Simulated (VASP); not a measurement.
# La15SiO24 (a cell with a defect) in VASP: single point with PBE

Aim: the single point of La15SiO24 (a cell with a defect) with PBE.

Everything below comes from runs of VASP 6.6.1. Logs are shortened: lines on timing, memory, paths and dates and some standing lists are left out, and cuts for length are marked.

### Step 1. The cell of the first run

The cell holds a defect, 40 atoms: a = 7.881 Å, b = 7.881 Å, c = 12.375 Å, α = 90.00°, β = 90.00°, γ = 120.00°.

### Step 2. Single point, PBE, collinear spin

INCAR

```
PREC = Accurate ; ENCUT = 520
EDIFF = 1E-7 ; ISMEAR = 0
SIGMA = 0.01 ; LREAL = Auto
LASPH = T ; NELM = 150
ALGO = Normal ; ISIF = 2
LWAVE = F ; LCHARG = F
ISPIN = 2 ; MAGMOM = 0 0 0.03 0.01 0 0.03 0.04 0 0 0.03 0.03 0 0 0.01 0.04 0 0 0 0.01 0 0 0 0 0 0.01 0.01 0 0 0 0 0.01 0.01 0 0 0 0 0 0.02 0 0
LORBIT = 11 ; NUPDOWN = 1.0
LMAXMIX = 6 ; GGA = PE
NBANDS = 186
```

KPOINTS

```
Automatic mesh
0
Gamma
  1 1 1
  0.25 0.25 0.25
```

POSCAR

```
La15SiO24
1.0
    7.8809178958     -0.0000000579      0.0000000000
   -3.9404588978      6.8250751318      0.0000000000
    0.0000000000      0.0000000000     12.3746659961
La O Si
15 24 1
Direct
    0.3484504824      0.1588459619      0.3785687623
    0.1619068526      0.3198927530      0.0983672777
    0.3379932410      0.1599645410      0.8685532654
    0.1788282894      0.3565687103      0.5823484577
    0.1530405047      0.8276737939      0.1235050712
    0.3402466123      0.6813416549      0.8722310105
    0.1768354181      0.8472301501      0.6251410364
    0.8262068232      0.1654324729      0.3759176032
    0.6699925887      0.3448988925      0.1232772794
    0.8249441353      0.1625554096      0.8697104580
    0.6649136792      0.3308894305      0.6274010656
    0.8228276589      0.6435706233      0.3931655727
    0.6710345523      0.8287461162      0.1229806404
    0.8350488230      0.6711659986      0.8755814970
    0.6646576487      0.8519753568      0.6257336179
    0.3180946627      0.1616444728      0.1814279220
    0.2122328026      0.4304015540      0.3550055680
   -0.0184434296     -0.0336016121      0.0127012176
    0.3030074075      0.1750693314      0.6793763282
    0.1691950480      0.3379798187      0.8906902265
    0.0079856791      0.0030307358      0.4655686646
    0.3223067439      0.6437035900      0.1754874016
    0.2145317540      0.7878072152      0.3330399363
   -0.0198331931      0.5212583353      0.0178097589
    0.3249359283      0.6474924629      0.6729724066
    0.1595813961      0.8278529380      0.8205249471
   -0.0626479675      0.4588585373      0.5004860650
    0.8518876434      0.1617903542      0.1817709765
    0.6660903237      0.3250675723      0.3121912979
    0.4940016558     -0.0091951245     -0.0002438959
    0.8786153697      0.1769224245      0.6800903426
    0.6712658975      0.3447638724      0.8289120177
    0.5298903533      0.0497026325      0.5078985839
    0.8405280960      0.6820631091      0.2010229867
    0.5698996162      0.7899632687      0.3350619158
    0.5354414123      0.5212314107      0.0197415821
    0.8436367553      0.6886929115      0.6666886660
    0.6671600705      0.8307446856      0.8219218190
    0.5194260924      0.4508463448      0.4973308757
    0.3290640756      0.6603568817      0.3125507194
```

Potentials or basis: VASP PAW PBE potentials, release 64 (La, O, Si).

The run is started by

```sh
> cat potpaw_PBE.64/La/POTCAR potpaw_PBE.64/O/POTCAR potpaw_PBE.64/Si/POTCAR > POTCAR
> mpirun -np 1 vasp_std > vasp.out
```

OUTCAR:

```text
PREC = Accurate
   ENCUT = 520
   EDIFF = 1E-7
   ISMEAR = 0
   LREAL = Auto
   LASPH = T
   NELM = 150
   ISIF = 2
   ISPIN = 2
   LORBIT = 11
   NUPDOWN = 1.0
   GGA = PE

 ion  position               nearest neighbor table
   1  0.348  0.159  0.379-  29 2.32  16 2.45  39 2.48  21 2.56  33 2.56  23 2.63   4 3.56
   2  0.162  0.320  0.098-  28 2.35  16 2.38  22 2.41  20 2.57  18 2.64  36 2.73  24 2.80  10 3.65
                             3 3.65
   3  0.338  0.160  0.869-  32 2.33  26 2.35  19 2.37  20 2.38  30 2.75   2 3.65
   4  0.179  0.357  0.582-  25 2.28  31 2.39  19 2.42  27 2.61  39 2.62  21 2.81   8 3.51   1 3.56
[... 14 lines left out ...]
  14  0.835  0.671  0.876-  32 2.30  26 2.32  38 2.33  37 2.59  18 2.63  24 2.67  36 2.71
  15  0.665  0.852  0.626-  31 2.35  37 2.39  25 2.41  38 2.43  33 2.71
  16  0.318  0.162  0.181-   2 2.38   5 2.39   1 2.45   9 2.51
  17  0.212  0.430  0.355-  40 1.66   8 2.71
  18  0.982  0.966  0.013-  13 2.52   5 2.53  14 2.63   2 2.64
  19  0.303  0.175  0.679-   7 2.35   3 2.37   4 2.42  11 2.56
  20  0.169  0.338  0.891-   6 2.35  10 2.36   3 2.38   2 2.57
  21  0.008  0.003  0.466-   1 2.56   8 2.60  12 2.61   4 2.81
  22  0.322  0.644  0.175-  40 1.70   2 2.41  13 2.47   5 2.50
  23  0.215  0.788  0.333-  40 1.67   1 2.63   5 2.68  12 2.80
  24  0.980  0.521  0.018-   5 2.47   9 2.49  14 2.67   2 2.80
  25  0.325  0.647  0.673-   4 2.28  15 2.41   7 2.46   6 2.48
  26  0.160  0.828  0.821-  14 2.32   6 2.33   3 2.35   7 2.42
  27  0.937  0.459  0.500-  11 2.43  12 2.45   8 2.54   4 2.61
  28  0.852  0.162  0.182-   2 2.35  13 2.39   8 2.41   9 2.59
  29  0.666  0.325  0.312-   1 2.32   8 2.32   9 2.34  12 2.39
  30  0.494  0.991  1.000-   6 2.64   3 2.75  13 2.77  10 2.77   5 2.79
  31  0.879  0.177  0.680-  15 2.35  10 2.38   4 2.39  11 2.60
  32  0.671  0.345  0.829-  14 2.30   3 2.33  10 2.35  11 2.50
  33  0.530  0.050  0.508-  11 2.42   1 2.56   8 2.61  15 2.71   7 2.82
  34  0.841  0.682  0.201-   5 2.34  13 2.37  12 2.39   9 2.49
  35  0.570  0.790  0.335-  40 1.67   8 2.67  13 2.72
  36  0.535  0.521  0.020-  13 2.46   9 2.48  14 2.71   2 2.73
  37  0.844  0.689  0.667-   7 2.33  15 2.39  11 2.49  14 2.59
  38  0.667  0.831  0.822-   6 2.32  14 2.33  10 2.34  15 2.43
  39  0.519  0.451  0.497-  11 2.43  12 2.46   1 2.48   4 2.62
  40  0.329  0.660  0.313-  17 1.66  35 1.67  23 1.67  22 1.70  13 3.31   5 3.31

  LATTYP: Found a hexagonal cell.
 ALAT       =     7.8809178958
 C/A-ratio  =     1.5702061815

  Lattice vectors:

 A1 = (   7.8809178958,  -0.0000000579,   0.0000000000)
 A2 = (  -3.9404588978,   6.8250751318,   0.0000000000)
 A3 = (   0.0000000000,   0.0000000000,  12.3746659961)

Analysis of symmetry for initial positions (statically):
=====================================================================
 Subroutine PRICEL returns:
 Original cell was already a primitive cell.

 Routine SETGRP: Setting up the symmetry group for a
 hexagonal supercell.

 Subroutine GETGRP returns: Found  1 space group operations
 (whereof  1 operations were pure point group operations)
 out of a pool of 24 trial point group operations.

The static configuration has the point symmetry C_1 .

Analysis of symmetry for dynamics (positions and initial velocities):
=====================================================================
 Subroutine PRICEL returns:
 Original cell was already a primitive cell.

 Routine SETGRP: Setting up the symmetry group for a
 hexagonal supercell.

 Subroutine GETGRP returns: Found  1 space group operations
 (whereof  1 operations were pure point group operations)
 out of a pool of 24 trial point group operations.

The dynamic configuration has the point symmetry C_1 .

Analysis of structural, dynamic, and magnetic symmetry:
=====================================================================
 Subroutine PRICEL returns:
 Original cell was already a primitive cell.

 Routine SETGRP: Setting up the symmetry group for a
 hexagonal supercell.

 Subroutine GETGRP returns: Found  1 space group operations
 (whereof  1 operations were pure point group operations)
 out of a pool of 24 trial point group operations.

The overall configuration has the point symmetry C_1 .

 Subroutine INISYM returns: Found  1 space group operations
[... 143 lines left out ...]
   NGXF,Y,Z  is equivalent  to a cutoff of  25.31, 25.31, 25.79 a.u.
 SYSTEM =  unknown system
   PREC   = accura    normal or accurate (medium, high low for compatibility)
   ISTART =      0    job   : 0-new  1-cont  2-samecut
   ICHARG =      2    charge: 1-file 2-atom 10-const
   ISPIN  =      2    spin polarized calculation?
   LNONCOLLINEAR =      F non collinear calculations
   LSORBIT =      F    spin-orbit coupling
   LASPH  =      T    aspherical Exc in radial PAW
   ENCUT  =  520.0 eV  38.22 Ry    6.18 a.u.  14.65 14.65 23.01*2*pi/ulx,y,z
   NELM   =    150;   NELMIN=  2; NELMDL= -5     # of ELM steps
   EDIFF  = 0.1E-06   stopping-criterion for ELM
   LREAL  =      T    real-space projection
   EDIFFG = 0.1E-05   stopping-criterion for IOM
   NSW    =      0    number of steps for IOM
   IBRION =     -1    ionic relax: 0-MD 1-quasi-New 2-CG
   NFREE  =      0    steps in history (QN), initial steepest desc. (CG)
   ISIF   =      2    stress and relaxation
   ISYM   =      2    0-nonsym 1-usesym 2-fastsym
   POTIM  = 0.5000    time-step for ionic-motion
   TEBEG  =    0.0;   TEEND  =   0.0 temperature during run
   PSTRESS=    0.0 pullay stress
   NELECT =     313.0000    total number of electrons
   NUPDOWN=       1.0000    fix difference up-down
   EMIN   =  10.00;   EMAX   =-10.00  energy-range for DOS
   EFERMI =   0.00;   METHOD = LEGACY
   ISMEAR =     0;   SIGMA  =   0.01  broadening in eV -4-tet -1-fermi 0-gaus
   EFERMI_NEDOS =   21; number of points for ismear=-14 and -15
   IALGO  =     38    algorithm
   IMIX   =      4    mixing-type and parameters
     AMIX     =   0.40;   BMIX     =  1.00
     AMIX_MAG =   1.60;   BMIX_MAG =  1.00
  volume/ion in A,a.u.               =      16.64       112.29
  Fermi-wavevector in a.u.,A,eV,Ry     =   1.273064  2.405743 22.050866  1.620693
  Thomas-Fermi vector in A             =   2.405908
   LORBIT       =     11    0 simple, 1 ext, 2 COOP (PROOUT), +10 PAW based schemes
   GGA     = PE    functional components
   LHFCALC =     F    Hartree Fock is set to
   AEXX    =    0.0000 exact exchange contribution
   IVDW    =     0    specifies the selected vdW correction
   LEPSILON=     F    determine dielectric tensor
   LRPA    =     F    only Hartree local field effects (RPA)
 spin polarized calculation
 Gauss-broadening in eV      SIGMA  =   0.01
  energy-cutoff  :      520.00
  volume of cell :      665.61
 maximum number of plane-waves:     17908
 NGX is ok and might be reduce to    60
   NGX = 29   NGY = 29   NGZ = 47

 number of electron     313.0000011 magnetization       0.9999986

 Free energy of the ion-electron system (eV)
  ---------------------------------------------------
  ext. energy  EPLUGINS =         0.00000000
  ---------------------------------------------------
  free energy    TOTEN  =      -331.74613983 eV

  energy without entropy =     -331.74613983  energy(sigma->0) =     -331.74613983

 E-fermi :   5.6962     XC(G=0): -10.2603

 val. band max:        8.6934718647   @ k =   0.5000  -0.2500   0.2500
 cond. band min:       9.3125820984   @ k =   0.5000   0.2500   0.2500
 fundamental gap:      0.6191102337
 Fermi energy:         8.7455977969

 spin component 1

 k-point     1 :       0.2500    0.2500    0.2500
  band No.  band energies     occupation
      1     -24.4588      1.00000
      2     -24.4090      1.00000
      3     -24.3582      1.00000
      4     -24.3443      1.00000
      5     -24.3058      1.00000
      6     -24.2775      1.00000
[... 1015 lines left out ...]
    167      10.0294      0.00000
    168      10.0817      0.00000
 Fermi energy:         5.6962458260

 spin component 2

 k-point     1 :       0.2500    0.2500    0.2500
  band No.  band energies     occupation
      1     -24.4556      1.00000
      2     -24.4060      1.00000
      3     -24.3495      1.00000
      4     -24.3237      1.00000
      5     -24.2972      1.00000
      6     -24.2544      1.00000
[... 1015 lines left out ...]
    167      10.0626      0.00000
    168      10.1048      0.00000
 [bands above 168 left out]

------------------------ aborting loop because EDIFF is reached ----------------------------------------

  FORCE on cell =-STRESS in cart. coord.  units (eV):
  Direction    XX          YY          ZZ          XY          YZ          ZX
  --------------------------------------------------------------------------------------
  -------------------------------------------------------------------------------------
  Total       -6.1405100     -4.6990304      2.5185146      0.6451802      4.0671829     -0.8366454
  in kB      -14.7807782    -11.3110029      6.0622987      1.5530088      9.7900873     -2.0138833
  external PRESSURE =      -6.6764941 kB  Pullay stress =       0.0000000 kB

 VOLUME and BASIS-vectors are now :
 -----------------------------------------------------------------------------
  energy-cutoff  :      520.00
  volume of cell :      665.61
      direct lattice vectors                 reciprocal lattice vectors
     7.880917896 -0.000000058  0.000000000     0.126888773  0.073259266  0.000000000
    -3.940458898  6.825075132  0.000000000     0.000000001  0.146518534  0.000000000
     0.000000000  0.000000000 12.374665996     0.000000000  0.000000000  0.080810262

 POSITION                                       TOTAL-FORCE (eV/Angst)
 -----------------------------------------------------------------------------------
      2.12018      1.08414      4.68466        -0.052177      0.031638     -0.034381
      0.01545      2.18329      1.21726         0.019855     -0.024086     -0.005291
      2.03336      1.09177     10.74806        -0.061105      0.037771      0.011019
      0.00429      2.43361      7.20637         0.035580     -0.038139      0.005425
     -2.05531      5.64894      1.52833         0.082474     -0.067927     -0.033759
     -0.00334      4.65021     10.79357        -0.022233      0.012666     -0.028026
[... 32 lines left out ...]
      2.31701      3.07706      6.15430         0.004382     -0.008084      0.060116
     -0.00878      4.50699      3.86771         0.000313     -0.002766     -0.010118
 -----------------------------------------------------------------------------------
    total drift:                               -0.007009      0.000249     -0.005069

  FREE ENERGIE OF THE ION-ELECTRON SYSTEM (eV)
  ---------------------------------------------------
  free  energy   TOTEN  =      -331.7461398256 eV

  energy  without entropy=     -331.7461398256  energy(sigma->0) =     -331.74613983

 total charge

# of ion       s       p       d       f       tot
--------------------------------------------------
    1        2.016   5.694   0.605   0.231   8.546
    2        2.016   5.697   0.609   0.232   8.554
    3        2.020   5.680   0.693   0.245   8.638
    4        2.017   5.693   0.613   0.242   8.565
    5        2.018   5.701   0.624   0.243   8.585
    6        2.018   5.686   0.680   0.246   8.630
[... 32 lines left out ...]
   39        1.564   3.416   0.000   0.000   4.979
   40        0.656   0.943   0.000   0.000   1.599
--------------------------------------------------
tot         68.469 168.998   9.603   3.569 250.638

 magnetization (x)

# of ion       s       p       d       f       tot
--------------------------------------------------
    1        0.000   0.000   0.004   0.003   0.007
    2        0.000  -0.000   0.002   0.001   0.003
    3        0.000   0.001   0.031   0.021   0.054
    4        0.000  -0.000   0.007   0.010   0.017
    5        0.000  -0.000   0.001   0.000   0.001
    6        0.000   0.001   0.024   0.020   0.046
[... 32 lines left out ...]
   39       -0.000   0.001   0.000   0.000   0.001
   40        0.000   0.000   0.000   0.000   0.000
--------------------------------------------------
tot          0.004   0.055   0.265   0.145   0.469
```

Run time: 1.7 h. Hardware: 1 thread of Intel Xeon Platinum 8488C (Sapphire Rapids), shared host; peak memory 1.6 GiB.

What came out:

```yaml
Free_energy: -331.7461 eV
Pressure: -0.7 GPa
Largest_force: 0.168 eV/Å
Net_moment: 1.00 μB per cell
Site_moments: La +0.01, +0.00, +0.05, +0.02, +0.07, +0.08 (each value once); O +0.00, -0.00, +0.01 (each value once); Si +0.00 μB
Valence_electrons_inside_the_program's_atomic_spheres: La 8.55, 8.64, 8.56, 8.59, 8.63, 8.53, 8.58, 8.65 (each value once); O 5.01, 5.06, 4.95, 5.02, 4.94, 5.12, 5.05, 4.97, 4.92, 4.96, 5.03, 5.00, 4.98 (each value once); Si 1.60
```

Forces on the atoms (eV/Å):
```
La  -0.052  0.032 -0.034
La   0.020 -0.024 -0.005
La  -0.061  0.038  0.011
La   0.036 -0.038  0.005
La   0.082 -0.068 -0.034
La  -0.022  0.013 -0.028
La   0.119 -0.077  0.034
La  -0.092  0.035  0.059
La   0.143 -0.053 -0.007
La  -0.044  0.035 -0.032
La   0.107 -0.061 -0.011
La  -0.030  0.037 -0.036
La   0.072 -0.036  0.029
La  -0.056  0.031 -0.027
La   0.114 -0.060  0.000
O   -0.133  0.069 -0.011
O    0.032 -0.083  0.015
O    0.041 -0.019 -0.004
O   -0.091  0.071 -0.021
O    0.048 -0.036  0.002
O   -0.073  0.032 -0.001
O   -0.080  0.057 -0.014
O    0.011  0.014  0.047
O    0.038 -0.015  0.017
O   -0.051  0.074 -0.018
O    0.029  0.017  0.033
O    0.004 -0.030  0.005
O   -0.104  0.053  0.005
O    0.074 -0.059  0.004
O    0.023 -0.011  0.015
O   -0.082  0.029  0.003
O    0.033 -0.046  0.014
O   -0.019  0.009 -0.014
O   -0.101  0.058  0.018
O    0.103  0.007 -0.037
O    0.051 -0.030 -0.011
O   -0.139  0.092 -0.017
O    0.049 -0.046 -0.006
O    0.004 -0.008  0.060
Si   0.000 -0.003 -0.010
```

Caveat: the k points lie up to 0.92 Å⁻¹ apart; spin-orbit coupling is left out, which moves the levels of the heavy elements; the total moment is fixed, so each spin has its own Fermi level.
